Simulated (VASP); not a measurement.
# TiPd (Pm-3m) in VASP: further runs, part 2 of 2

VASP 6.6.1. Earlier steps stand in the parts before.

## Step 4: Single point, PBEsol

This run uses another cell than the first one, of 16.51 Å³/atom, 1.055 times its volume.

Input file INCAR:

```
PREC = Accurate ; ENCUT = 520
EDIFF = 1E-7 ; ISMEAR = -1
SIGMA = 0.15 ; LREAL = False
LASPH = True ; NELM = 100
ALGO = Normal ; ISIF = 2
LWAVE = False ; LCHARG = False
GGA = PS ; NBANDS = 18
```

Input file KPOINTS:

```
regular mesh
0
Gamma
  9 9 9
```

Input file POSCAR:

```
TiPd
1.0
    3.2080190649      0.0000000000      0.0000000000
    0.0000000000      3.2080190649      0.0000000000
    0.0000000000      0.0000000000      3.2080190649
Ti Pd
1 1
Direct
    0.5000000000      0.5000000000      0.5000000000
    0.0000000000      0.0000000000      0.0000000000
```

Potentials or basis: VASP PAW PBE potentials, release 64 (Ti_sv, Pd).

Started as:

```console
$ cat potpaw_PBE.64/Ti_sv/POTCAR potpaw_PBE.64/Pd/POTCAR > POTCAR
$ mpirun -np 1 vasp_std > vasp.out
```

OUTCAR:

```text
PREC = Accurate
   ENCUT = 520
   EDIFF = 1E-7
   ISMEAR = -1
   LREAL = False
   LASPH = True
   NELM = 100
   ISIF = 2
   GGA = PS

 ion  position               nearest neighbor table
   1  0.500  0.500  0.500-   2 2.78   2 2.78   2 2.78   2 2.78   2 2.78   2 2.78   2 2.78   2 2.78

   2  0.000  0.000  0.000-   1 2.78   1 2.78   1 2.78   1 2.78   1 2.78   1 2.78   1 2.78   1 2.78

  LATTYP: Found a simple cubic cell.
 ALAT       =     3.2080190649

  Lattice vectors:

 A1 = (   3.2080190649,   0.0000000000,   0.0000000000)
 A2 = (   0.0000000000,   3.2080190649,   0.0000000000)
 A3 = (   0.0000000000,   0.0000000000,   3.2080190649)

Analysis of symmetry for initial positions (statically):
=====================================================================
 Subroutine PRICEL returns:
 Original cell was already a primitive cell.

 Routine SETGRP: Setting up the symmetry group for a
 simple cubic supercell.

 Subroutine GETGRP returns: Found 48 space group operations
 (whereof 48 operations were pure point group operations)
 out of a pool of 48 trial point group operations.

The static configuration has the point symmetry O_h .

Analysis of symmetry for dynamics (positions and initial velocities):
=====================================================================
 Subroutine PRICEL returns:
 Original cell was already a primitive cell.

 Routine SETGRP: Setting up the symmetry group for a
 simple cubic supercell.

 Subroutine GETGRP returns: Found 48 space group operations
 (whereof 48 operations were pure point group operations)
 out of a pool of 48 trial point group operations.

The dynamic configuration has the point symmetry O_h .

 Subroutine INISYM returns: Found 48 space group operations
 (whereof 48 operations are pure point group operations),
 and found     1 'primitive' translations

----------------------------------------------------------------------------------------

                                     Primitive cell

  volume of cell :      33.0150

  direct lattice vectors                    reciprocal lattice vectors
     3.208019065  0.000000000  0.000000000     0.311718846  0.000000000  0.000000000
     0.000000000  3.208019065  0.000000000     0.000000000  0.311718846  0.000000000
     0.000000000  0.000000000  3.208019065     0.000000000  0.000000000  0.311718846

  length of vectors
     3.208019065  3.208019065  3.208019065     0.311718846  0.311718846  0.311718846

  position of ions in fractional coordinates (direct lattice)
     0.500000000  0.500000000  0.500000000
     0.000000000  0.000000000  0.000000000

  ion indices of the primitive-cell ions
   primitive index   ion index
                 1           1
                 2           2

----------------------------------------------------------------------------------------

 KPOINTS: regular mesh

Automatic generation of k-mesh.
 Grid dimensions read from file:
 generate k-points for:    9    9    9

 Generating k-lattice:

  Cartesian coordinates                     Fractional coordinates (reciprocal lattice)
     0.034635427  0.000000000  0.000000000     0.111111111  0.000000000  0.000000000
     0.000000000  0.034635427  0.000000000     0.000000000  0.111111111  0.000000000
     0.000000000  0.000000000  0.034635427     0.000000000  0.000000000  0.111111111

  Length of vectors
     0.034635427  0.034635427  0.034635427

  Shift w.r.t. Gamma in fractional coordinates (k-lattice)
     0.000000000  0.000000000  0.000000000

 Subroutine IBZKPT returns following result:
 ===========================================

 Found     35 irreducible k-points:

 Following reciprocal coordinates:
            Coordinates               Weight
  0.000000  0.000000  0.000000      1.000000
  0.111111  0.000000  0.000000      6.000000
  0.222222  0.000000  0.000000      6.000000
  0.333333  0.000000  0.000000      6.000000
  0.444444  0.000000  0.000000      6.000000
  0.111111  0.111111  0.000000     12.000000
[... 16 lines left out ...]
  0.333333  0.333333  0.111111     24.000000
  0.444444  0.333333  0.111111     48.000000
 [... further k-points ...]
   k-points           NKPTS =     35   k-points in BZ     NKDIM =     35   number of bands    NBANDS=     18
   number of dos      NEDOS =    301   number of ions     NIONS =      2
   total plane-waves  NPLWV =  13824
   dimension x,y,z NGX =    24 NGY =   24 NGZ =   24
   dimension x,y,z NGXF=    48 NGYF=   48 NGZF=   48
   ions per type =               1   1
   NGX,Y,Z   is equivalent  to a cutoff of  12.44, 12.44, 12.44 a.u.
   NGXF,Y,Z  is equivalent  to a cutoff of  24.87, 24.87, 24.87 a.u.
 SYSTEM =  unknown system
   PREC   = accura    normal or accurate (medium, high low for compatibility)
   ISTART =      0    job   : 0-new  1-cont  2-samecut
   ICHARG =      2    charge: 1-file 2-atom 10-const
   ISPIN  =      1    spin polarized calculation?
   LNONCOLLINEAR =      F non collinear calculations
   LSORBIT =      F    spin-orbit coupling
   LASPH  =      T    aspherical Exc in radial PAW
   ENCUT  =  520.0 eV  38.22 Ry    6.18 a.u.   5.96  5.96  5.96*2*pi/ulx,y,z
   NELM   =    100;   NELMIN=  2; NELMDL= -5     # of ELM steps
   EDIFF  = 0.1E-06   stopping-criterion for ELM
   LREAL  =      F    real-space projection
   EDIFFG = 0.1E-05   stopping-criterion for IOM
   NSW    =      0    number of steps for IOM
   IBRION =     -1    ionic relax: 0-MD 1-quasi-New 2-CG
   NFREE  =      0    steps in history (QN), initial steepest desc. (CG)
   ISIF   =      2    stress and relaxation
   ISYM   =      2    0-nonsym 1-usesym 2-fastsym
   POTIM  = 0.5000    time-step for ionic-motion
   TEBEG  =    0.0;   TEEND  =   0.0 temperature during run
   PSTRESS=    0.0 pullay stress
   NELECT =      22.0000    total number of electrons
   NUPDOWN=      -1.0000    fix difference up-down
   EMIN   =  10.00;   EMAX   =-10.00  energy-range for DOS
   EFERMI =   0.00;   METHOD = LEGACY
   ISMEAR =    -1;   SIGMA  =   0.15  broadening in eV -4-tet -1-fermi 0-gaus
   EFERMI_NEDOS =   21; number of points for ismear=-14 and -15
   IALGO  =     38    algorithm
   IMIX   =      4    mixing-type and parameters
     AMIX     =   0.40;   BMIX     =  1.00
     AMIX_MAG =   1.60;   BMIX_MAG =  1.00
  volume/ion in A,a.u.               =      16.51       111.40
  Fermi-wavevector in a.u.,A,eV,Ry     =   1.429921  2.702159 27.819489  2.044675
  Thomas-Fermi vector in A             =   2.549823
   LORBIT       =      0    0 simple, 1 ext, 2 COOP (PROOUT), +10 PAW based schemes
   GGA     = PS    functional components
   LHFCALC =     F    Hartree Fock is set to
   AEXX    =    0.0000 exact exchange contribution
   IVDW    =     0    specifies the selected vdW correction
   LEPSILON=     F    determine dielectric tensor
   LRPA    =     F    only Hartree local field effects (RPA)
 non-spin polarized calculation
  energy-cutoff  :      520.00
  volume of cell :       33.01
 maximum number of plane-waves:       905
 NGX is ok and might be reduce to    24
   NGX = 11   NGY = 11   NGZ = 11

 number of electron      21.9999987 magnetization

 Free energy of the ion-electron system (eV)
  ---------------------------------------------------
  ext. energy  EPLUGINS =         0.00000000
  ---------------------------------------------------
  free energy    TOTEN  =       -15.29671736 eV

  energy without entropy =      -15.06780327  energy(sigma->0) =      -15.18226031

 E-fermi :   9.1259     XC(G=0): -12.2997

 val. band max:        9.0644047658   @ k =   0.4444   0.4444   0.1111
 cond. band min:       9.1290050836   @ k =   0.2222   0.0000   0.0000
 fundamental gap:      0.0646003178
 Fermi energy:         9.1259051172

 k-point     1 :       0.0000    0.0000    0.0000
  band No.  band energies     occupation
      1     -48.1882      2.00000
      2     -24.4408      2.00000
      3     -24.4408      2.00000
      4     -24.4408      2.00000
      5       1.9487      2.00000
      6       4.2187      2.00000
[... 10 lines left out ...]
     17      16.9048      0.00000
     18      16.9048      0.00000

 k-point     2 :       0.1111    0.0000    0.0000
  band No.  band energies     occupation
      1     -48.1867      2.00000
      2     -24.4580      2.00000
      3     -24.4398      2.00000
      4     -24.4398      2.00000
      5       2.1651      2.00000
      6       4.2976      2.00000
[... 10 lines left out ...]
     17      17.4459      0.00000
     18      17.4459      0.00000
[... 442 lines left out ...]
 k-point    24 :       0.4444    0.3333    0.1111
  band No.  band energies     occupation
      1     -48.1656      2.00000
      2     -24.5639      2.00000
      3     -24.5304      2.00000
      4     -24.4382      2.00000
      5       4.3397      2.00000
      6       4.6381      2.00000
[... 10 lines left out ...]
     17      16.8579      0.00000
     18      18.3785      0.00000

 [... further k-points ...]
[... 5 lines left out ...]
  --------------------------------------------------------------------------------------
  -------------------------------------------------------------------------------------
  Total       -2.0470728     -2.0470728     -2.0470728      0.0000000      0.0000000     -0.0000000
  in kB      -99.3420332    -99.3420332    -99.3420332      0.0000000      0.0000000     -0.0000000
  external PRESSURE =     -99.3420332 kB  Pullay stress =       0.0000000 kB

 VOLUME and BASIS-vectors are now :
 -----------------------------------------------------------------------------
  energy-cutoff  :      520.00
  volume of cell :       33.01
      direct lattice vectors                 reciprocal lattice vectors
     3.208019065  0.000000000  0.000000000     0.311718846  0.000000000  0.000000000
     0.000000000  3.208019065  0.000000000     0.000000000  0.311718846  0.000000000
     0.000000000  0.000000000  3.208019065     0.000000000  0.000000000  0.311718846

 POSITION                                       TOTAL-FORCE (eV/Angst)
 -----------------------------------------------------------------------------------
      1.60401      1.60401      1.60401         0.000000      0.000000      0.000000
      0.00000      0.00000      0.00000         0.000000      0.000000      0.000000
 -----------------------------------------------------------------------------------
    total drift:                                0.000000      0.000000     -0.000000

  FREE ENERGIE OF THE ION-ELECTRON SYSTEM (eV)
  ---------------------------------------------------
  free  energy   TOTEN  =       -15.2967173569 eV

  energy  without entropy=      -15.0678032714  energy(sigma->0) =      -15.18226031
```

stdout:

```text
POSCAR found type information on POSCAR TiPd
 POSCAR found :  2 types and       2 ions
 scaLAPACK will be used
 -----------------------------------------------------------------------------
|                                                                             |
|                                                                             |
|     You enforced a specific xc type in the INCAR file but a different       |
|     I HOPE YOU KNOW WHAT YOU ARE DOING!                                     |
|                                                                             |
 -----------------------------------------------------------------------------

 LDA part: xc-table for (Slater+PW92), standard interpolation
 POSCAR, INCAR and KPOINTS ok, starting setup
 FFT: planning ... GRIDC
 FFT: planning ... GRID_SOFT
 FFT: planning ... GRID
 WAVECAR not read
 entering main loop
```

Wall time 12 s (1 thread of Intel Xeon 6975P-C, shared host); peak memory 0.15 GiB.

Results:

```
Free energy            : -15.2967 eV
Pressure               : -9.9 GPa
Band gap on the k mesh : zero (band 11 reaches 9.58 eV, above the bottom of band 12 at 7.95 eV)
```

Caveat: the PAW data sets were made with another functional, which shifts forces and pressure a little.

## Step 5: Overview

| cell | gap on the mesh (eV) | pressure (GPa) |
| --- | --- | --- |
| a = 3.151 Å, 2 atoms | none | -2.6 |
| a = 3.180 Å, 2 atoms | none | -6.6 |
| a = 3.208 Å, 2 atoms | none | -9.9 |

Alike in all rows: task single point; level PBEsol; potentials or basis VASP PAW PBE potentials, release 64 (Ti_sv, Pd); no spin polarisation; k mesh 9 × 9 × 9; cutoff (eV) 520; smearing fermi-dirac 0.15 eV.

Caveats: the PAW data sets were made with another functional, which shifts forces and pressure a little.

Total energies depend on the potentials used, so only differences within one code and one set of settings carry meaning.
